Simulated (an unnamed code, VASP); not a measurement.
# Cross-check of BaO between VASP and the unnamed code, part 2 of 2

Wanted: the spread between two codes on one cell, functional and k mesh.

VASP 6.6.1 and the unnamed code.

So far: The structure; VASP: band structure, HSE06.

The database entry behind the starting cell differs from later determinations by our own check (about 0.7 % short), so it need not match the best structure at ambient conditions.

### Step 3. The unnamed code: band structure, HSE06

Level of this step: the unnamed code beside VASP: Kohn-Sham DFT, plane waves, HSE06 (unnamed code).

The unnamed code runs on its default PAW (the set named soft_2) files.

The same cell, functional, mesh and smearing now go to the unnamed code, which takes its cutoff from its data sets.

Contents of input.yaml:

```yaml
crystal:
  lattice:
    - [0.0, 2.75, 2.75]
    - [2.75, 0.0, 2.75]
    - [2.75, 2.75, 0.0]
  atoms:
    - { symbol: Ba, position: [0.0, 0.0, 0.0] }
    - { symbol: O, position: [0.5, 0.5, 0.5] }
hamiltonian:
  xc: { exchange: pbe, correlation: pbe, exx: { coeff: 0.25, omega: 0.2 } }
  pseudopotentials: { kind: paw }
kpoints:
  mp_grid: { grid: [4, 4, 4] }
  band_path:
    path:
      - [0.0, 0.0, 0.0]
      - [0.5, 0.0, 0.5]
      - [0.5, 0.2, 0.7]
      - [0.4, 0.35, 0.75]
      - [0.15, 0.15, 0.3]
      - [0.2, 0.2, 0.2]
      - [0.55, 0.4, 0.55]
      - [0.6, 0.25, 0.65]
      - [0.5, 0.25, 0.75]
      - [0.5, 0.5, 0.5]
      - [0.375, 0.375, 0.75]
      - [0.5, 0.0, 0.5]
    npoints: 1
scf:
  occupations: { method: gaussian, width: 0.02 }
  n_extra_bands: 7
output:
  forces: true
  stress: true
  eigenvalues: true
```

On the command line:

```sh
dft run input.yaml --threads 4 --pin off --max-ram 9216MiB --backend cpu --events-out ev --progress --plain --runs-dir out
```

Numbers of over 12 decimals in the logs are rounded to 6 here.

The log of the run:

```text
Warning: output.stress: scf.convergence.dr2_threshold = 1e-7 eV (the SCF's general default) is looser than the 2e-10 eV advised for a printed stress (1e-10 eV for each atom of the cell: 2). What an SCF threshold leaves in a stress goes as its square root, and in the free energy as the threshold itself, and one threshold admits the most on a small cell: [figures from the program's tests cut] Set scf.convergence.dr2_threshold to 2e-10 eV or tighter. The threshold is an SCF's pass mark: one that does not reach it within its budget of iterations ends unconverged, or closes short of it on a stop that the run arms, and scf.convergence.dr2_threshold's page says what that costs each kind of run
Warning: output.stress: scf.exx.energy_threshold = 1e-6 eV is looser than the 2e-8 eV advised for a stress under a hybrid functional (1e-8 eV for each atom of the cell: 2). Every SCF of the exchange loop can meet its threshold on dr2 while the loop round them stops early: no threshold on dr2 bounds what that leaves in the stress. Set scf.exx.energy_threshold to 2e-8 eV or tighter. The threshold is the loop's pass mark: a loop that does not reach it within its budget of cycles ends unconverged, and scf.exx.energy_threshold's page has the law
scf.n_extra_bands = 7 over 8 filled bands (N_el = 16.0): the run solves 15 bands
Engine: dft, x86_64-unknown-linux-gnu
Pseudopotentials: kind: paw
Pseudopotential: Ba, paw, valence charge 10, recommended cutoff 420 eV (normal), Ba.paw
Pseudopotential: O, paw, valence charge 6, recommended cutoff 420 eV (normal), O.paw
Functional definition: unnamed
  parameter a_1 = 0.25
  parameter omega_1 = 0.2/angstrom
  exchange = pbe_x + (-a_1)*pbe_x_sr(omega_1) + a_1*exact_x_sr(omega_1)
  correlation = pbe_c
Crystal: 2 atoms, lattice volume = 41.594 Å³
Basis set: ecut = 420 eV, 869 PW (Γ), exchange–correlation on 54×54×54 points (8 copies of the dense FFT grid, shifted against one another)
Bands: 15, of which v1, the nominal top of the filled ones, is band 8 counted from 1 (7 counted from 0)
Symmetry: 48 space group operations
Space group: Fm-3m (ITA 225), of the structure as read, at distance tolerance 3.5e-5 Å
k-points: 8 of 64
Non-local potential: Ba, projectors of the file, l = 0: 3, l = 1: 2, l = 2: 2, l = 3: 2
Non-local potential: O, projectors of the file, l = 0: 2, l = 1: 2, l = 2: 1
PAW form: soft (Blöchl's): semilocal exchange-correlation on the pseudo side does not see the compensation charge
PAW frozen core: Ba, regenerated for the run's functional, and the local potential with it (the file was generated under x = pbe(κ = 0.804, μ = 0.219515), c = pbe(β = 0.066725))
PAW frozen core: O, regenerated for the run's functional, and the local potential with it (the file was generated under x = pbe(κ = 0.804, μ = 0.219515), c = pbe(β = 0.066725))
PAW one-centre angular grid: Ba, 194 points (default); XC on 64 Gauss nodes
PAW one-centre angular grid: O, 110 points (default); XC on 96 Gauss nodes
Initial density: superposition of atomic densities (neutral atoms: chi_scale 0, normalization atom), corrected by the library's trained network
Initial wavefunctions: pseudopotential atomic-orbital guess
Functional: x = pbe(κ = 0.804, μ = 0.219515), c = pbe(β = 0.066725), warm-up for x = pbe(κ = 0.804, μ = 0.219515) + 0.25 (exact − pbe) at short range (hse, ω = 0.2 Å⁻¹), c = pbe(β = 0.066725)
SCF iter   1: F=—  HF=-6519.527430 eV  |F-HF|=—  |Δ(HF+E_count)|=         —  Δρ=8.21e-4  dr2=2.25e-4  ethr=1.77e-3  ⟨swp⟩=2.1  Hψ=1019  notcnv=0
preconditioner: auto → none  [insulator: Δε(μ)=1.948 eV  Ē_g=14.724 eV  σ=0.020 eV  W_gap=1.00  n_scr=14 (ndim 8)  ℏωp=21.5 eV  f_vac=0.000  D(μ)=0.00/eV (n_scr^D=0)]
SCF iter   2: F=-6519.527777 eV  HF=-6519.527694 eV  |F-HF|=8.31e-5  |Δ(HF+E_count)|=   2.64e-4  Δρ=3.57e-4  dr2=3.64e-5  ethr=1.41e-6  ⟨swp⟩=5.5  Hψ=365  notcnv=0  defer=8
SCF 1 stopped early in 2 iterations: F = -6519.527777 eV  dr2 = 3.64e-5
  greatest PAW one-centre occupation: 0.955 electrons in one spin orbital (limit 2), on the Ba atom at site 0 (counted from 0), in its partial waves of l = 0
Initial density: handed on by an earlier stage of this run
Initial wavefunctions: those handed on with the density
Functional: x = pbe(κ = 0.804, μ = 0.219515) + 0.25 (exact − pbe) at short range (hse, ω = 0.2 Å⁻¹), c = pbe(β = 0.066725)
Exchange kernel: α = 0.2500, screened, ω = 0.2000 Å⁻¹, Wigner–Seitz truncation, v(0) = 1097.2129 eV·Å³, q-mesh 4×4×4, nearest image of the exchange supercell L = 15.56 Å, pair-density grid 18×18×18, without the augmentation charges, whose exchange is taken in its separable form by FFT convolution over the k-point mesh (sized by the pseudopotential files, 24×24×24 at the most), smooth part of the exact exchange by density-matrix convolution
Frozen-core exchange: fock
SCF iter   1: F=—  HF=-6524.122113 eV  |F-HF|=—  |Δ(HF+E_count)|=         —  Δρ=8.16e-3  dr2=5.29e-2  ethr=2.28e-6  ⟨swp⟩=12.6  Hψ=760  notcnv=0
preconditioner: auto → none  [insulator: Δε(μ)=3.424 eV  Ē_g=17.125 eV  σ=0.020 eV  W_gap=1.00  n_scr=14 (ndim 8)  ℏωp=21.5 eV  f_vac=0.000  D(μ)=0.00/eV (n_scr^D=0)]
SCF iter   2: F=—  HF=-6524.114637 eV  |F-HF|=—  |Δ(HF+E_count)|=   7.48e-3  Δρ=1.01e-2  dr2=3.29e-2  ethr=2.28e-6  ⟨swp⟩=7.0  Hψ=534  notcnv=0  defer=2
SCF iter   3: F=—  HF=-6524.107711 eV  |F-HF|=—  |Δ(HF+E_count)|=   6.93e-3  Δρ=2.06e-3  dr2=2.16e-3  ethr=2.28e-6  ⟨swp⟩=5.2  Hψ=416  notcnv=0
SCF iter   4: F=—  HF=-6524.112730 eV  |F-HF|=—  |Δ(HF+E_count)|=   5.02e-3  Δρ=9.18e-4  dr2=6.47e-4  ethr=2.28e-6  ⟨swp⟩=5.2  Hψ=404  notcnv=0  defer=2
iter 5 solved again at ethr=5.79e-8 eV; its pass at ethr=2.28e-6 eV (dr2=9.26e-6 eV) is discarded
SCF iter   5: F=—  HF=-6524.112573 eV  |F-HF|=—  |Δ(HF+E_count)|=   1.56e-4  Δρ=1.23e-4  dr2=9.96e-6  ethr=5.79e-8  ⟨swp⟩=4.6  Hψ=466  notcnv=0  defer=1
eigensolver tolerance schedule: the retry pair's looser diagonalisation over-reported the residual by 0.36 of it (diagonalisation noise at 0.37 of the residual, at the tolerance the schedule requests for it); recorded, not acted on — ethr = c·dr2/N_el stays at c = 1.0e-1
SCF iter   6: F=-6524.112610 eV  HF=-6524.112610 eV  |F-HF|=5.39e-7  |Δ(HF+E_count)|=   3.66e-5  Δρ=7.56e-5  dr2=1.61e-6  ethr=4.25e-8  ⟨swp⟩=4.9  Hψ=324  notcnv=0  defer=2
SCF 2 stopped early in 6 iterations: F = -6524.112610 eV  dr2 = 1.61e-6
  greatest PAW one-centre occupation: 0.956 electrons in one spin orbital (limit 2), on the Ba atom at site 0 (counted from 0), in its partial waves of l = 0
hybrid outer 1: dexx = +5.867e-3 eV, tail = 1.29e-5 eV
Exchange kernel: α = 0.2500, screened, ω = 0.2000 Å⁻¹, Wigner–Seitz truncation, v(0) = 1097.2129 eV·Å³, q-mesh 4×4×4, nearest image of the exchange supercell L = 15.56 Å, pair-density grid 18×18×18, without the augmentation charges, whose exchange is taken in its separable form by FFT convolution over the k-point mesh (sized by the pseudopotential files, 24×24×24 at the most), smooth part of the exact exchange by density-matrix convolution
Frozen-core exchange: fock
SCF iter   1: F=—  HF=-6524.112570 eV  |F-HF|=—  |Δ(HF+E_count)|=         —  Δρ=8.27e-5  dr2=2.50e-6  ethr=4.03e-7  ⟨swp⟩=7.6  Hψ=392  notcnv=0
preconditioner: auto → none  [insulator: Δε(μ)=3.259 eV  Ē_g=17.014 eV  σ=0.020 eV  W_gap=1.00  n_scr=14 (ndim 8)  ℏωp=21.5 eV  f_vac=0.003  D(μ)=0.00/eV (n_scr^D=0)]
SCF iter   2: F=—  HF=-6524.112570 eV  |F-HF|=—  |Δ(HF+E_count)|=   4.63e-7  Δρ=1.11e-5  dr2=2.93e-8  ethr=1.52e-8  ⟨swp⟩=3.1  Hψ=213  notcnv=0
SCF iter   3: F=—  HF=-6524.112570 eV  |F-HF|=—  |Δ(HF+E_count)|=   1.78e-7  Δρ=6.98e-6  dr2=2.18e-8  ethr=1.16e-10  ⟨swp⟩=5.2  Hψ=442  notcnv=0  defer=4
SCF iter   4: F=-6524.112570 eV  HF=-6524.112570 eV  |F-HF|=6.86e-10  |Δ(HF+E_count)|=   8.09e-9  Δρ=2.14e-6  dr2=1.28e-9  ethr=1.16e-10  ⟨swp⟩=2.2  Hψ=193  notcnv=0  defer=4
SCF 3 converged in 4 iterations: F = -6524.112570 eV  dr2 = 1.28e-9
  Residual-converged pass: ⟨swp⟩=3.8  Hψ=257  notcnv=0  max |occ|·‖R‖ = 2.4e-6 eV (tolerance 2.4e-6 eV)  dr2=9.74e-10  dr2_onsite=8.54e-11  max |Δocc| = 0.0e0
hybrid outer 2: dexx = +1.345e-7 eV, tail = 4.93e-9 eV, Δε = 1.83e-3 eV (about 5.05e-5 eV left of the loop's levels)
NSCF: frozen V_eff on 12 k-points
hybrid SCF converged: 2 outer / 10 inner (+2 warm-up), last move |dexx| = 1.34e-7 eV, tail = 4.93e-9 eV
Stability not checked: this state was not tested for a lower state beside it, because the functional holds exact exchange (a hybrid, or Hartree-Fock), whose exchange loop this test does not read (fock_operator; see scf.lower_state_search)
Free energy (F): -6524.112570 eV
Frozen-core exchange: fock
Harris-Foulkes:  -6524.112570 eV  (|F-HF|=6.86e-10)
Internal energy: -6524.112570 eV  (E = F + TS)
E sigma→0 (E₀):  -6524.112570 eV
Fermi energy:    9.555391 eV
--- Per-component energies (eV) ---
  E_band       = -34.882811
  E_kinetic    = 346.772435
  E_local      = -553.330868  (includes V_loc(G=0)·N_el)
  E_nonlocal   = 103.539972
  E_hartree    = 198.975211
  E_xc         = -196.057885
  E_vxc        = -186.238765  (∫ρ·V_xc dr)
  E_exx        = -38.588525  (= α·E_x^exact, valence–valence)
  E_paw        = -5397.815412  (= ΣΔE_a)
  E_vpaw       = -66.400820  (= ΣTr[D̂ρ^β])
  E_aug_tail   = 0.002379  (compensation charges beyond the density's cutoff)
  E_ewald      = -987.434990
  E_core_change = -0.174880  (= ΣΔE_core)
  E_smearing   = -0.000000  (= −TS)
  E_closure    = -0.000006  (closes the sum)
  Σ components = -6524.112570   (vs F -6524.112570, Δ=0.00e0)
--- Forces (eV/Å), atoms counted from 1 ---
  atom   1  Ba    -0.00000000     0.00000000     0.00000000
  atom   2  O      0.00000000     0.00000000     0.00000000
  max |Σ_I F_I| component: 1.76e-29 eV/Å
--- Stress (GPa, compression-positive) ---
        1.343327       0.000000      -0.000000
        0.000000       1.343327       0.000000
        0.000000       0.000000       1.343327
  P = ⅓ Tr σ = 1.3433 GPa (13.433 kbar)
--- Band table (eV; the first three rows and the last of 8) ---
  k-point 0: bands = [... 4 lower, -2.7773, 7.3589, 7.3589, 7.3589, 12.9751, 14.1008, 14.1008, 14.1008, ... 3 higher]
  k-point 1: bands = [... 4 lower, -2.8360, 6.4481, 6.7412, 6.7412, 13.7306, 15.1836, 15.1836, 15.2634, ... 3 higher]
  k-point 2: bands = [... 4 lower, -2.8923, 5.7604, 6.2215, 6.2215, 14.3667, 16.8153, 16.8153, 17.0572, ... 3 higher]
  k-point 7: bands = [... 4 lower, -2.8633, 6.3612, 7.6797, 7.6797, 13.8913, 13.8913, 16.4696, 19.4547, ... 3 higher]
```

Elapsed: 23 s, on 4 threads of Intel Xeon Platinum 8259CL at 2.50GHz (Skylake/Cascade Lake), shared host; peak memory 0.67 GiB.

### Step 4. Differences

Known differences besides the potentials themselves: exact exchange at q = 0 is treated differently, which shows on coarse meshes; VASP keeps PBE cores, the unnamed code makes them for the functional; the cutoff is 420 eV in the unnamed code and 520 eV in VASP; VASP takes a coarser grid for exact exchange (PRECFOCK = Fast). Total energies have different zeros and are not compared.

Both answers:

```csv
quantity,unnamed code,VASP,difference
gap over the path points (eV),3.260,3.190,+0.070
```

Levels at points of the path, from each program's valence-band top (eV; 3 filled, then empty):

```csv
k (reciprocal lattice),unnamed code,VASP
0.000 0.000 0.000,-0.57 -0.57 -0.57 5.05 6.18 6.18,-0.46 -0.46 -0.46 4.99 6.11 6.11
0.500 0.000 0.500,-0.28 -0.28 0.00 3.26 7.63 10.42,-0.22 -0.22 0.00 3.19 7.57 10.62
0.500 0.200 0.700,-1.45 -0.29 -0.18 5.09 6.93 8.48,-1.43 -0.27 -0.18 5.11 7.03 8.42
0.400 0.350 0.750,-1.19 -0.77 -0.17 4.79 7.83 8.70,-1.17 -0.74 -0.17 4.78 7.96 8.64
0.150 0.150 0.300,-1.54 -1.33 -0.58 5.60 6.75 6.88,-1.51 -1.29 -0.51 5.66 6.71 6.90
0.200 0.200 0.200,-1.23 -1.00 -1.00 5.78 6.66 6.89,-1.18 -0.95 -0.95 5.82 6.63 6.88
0.550 0.400 0.550,-1.82 -1.52 -1.26 6.34 7.51 9.04,-1.83 -1.51 -1.26 6.34 7.63 9.08
0.600 0.250 0.650,-1.19 -0.77 -0.17 4.79 7.83 8.70,-1.17 -0.74 -0.17 4.78 7.96 8.64
0.500 0.250 0.750,-1.56 -0.24 -0.24 5.97 5.97 8.54,-1.54 -0.23 -0.23 6.02 6.02 8.49
0.500 0.500 0.500,-2.17 -1.70 -1.70 6.44 8.89 8.89,-2.19 -1.71 -1.71 6.40 8.84 8.84
```

Among the levels compared at these points, filled levels agree within 105 meV and empty ones within 205 meV.

### Step 5. What came out

```
difference in gap over the path points (band structure, HSE06) : 0.070 eV
```

The difference in gap over the path points is 0.070 eV (band structure, HSE06), within the 0.08 eV picked in this series as the mark of a large difference. How closely two codes agree says nothing of how well the functional describes the real material.

[Lines on the potential files, build, host, timing and source positions are cut from VASP's logs without a mark.]

[Logs are printed without paths, hosts, clocks, repeated set-up lines and the standing remarks that a program may print on its own settings, such as how far it seeks lower states.]

[Hosts, paths, dates, database ids (printed as entryN), source tags and the programs' standing remarks are cut or masked in the printed files.]
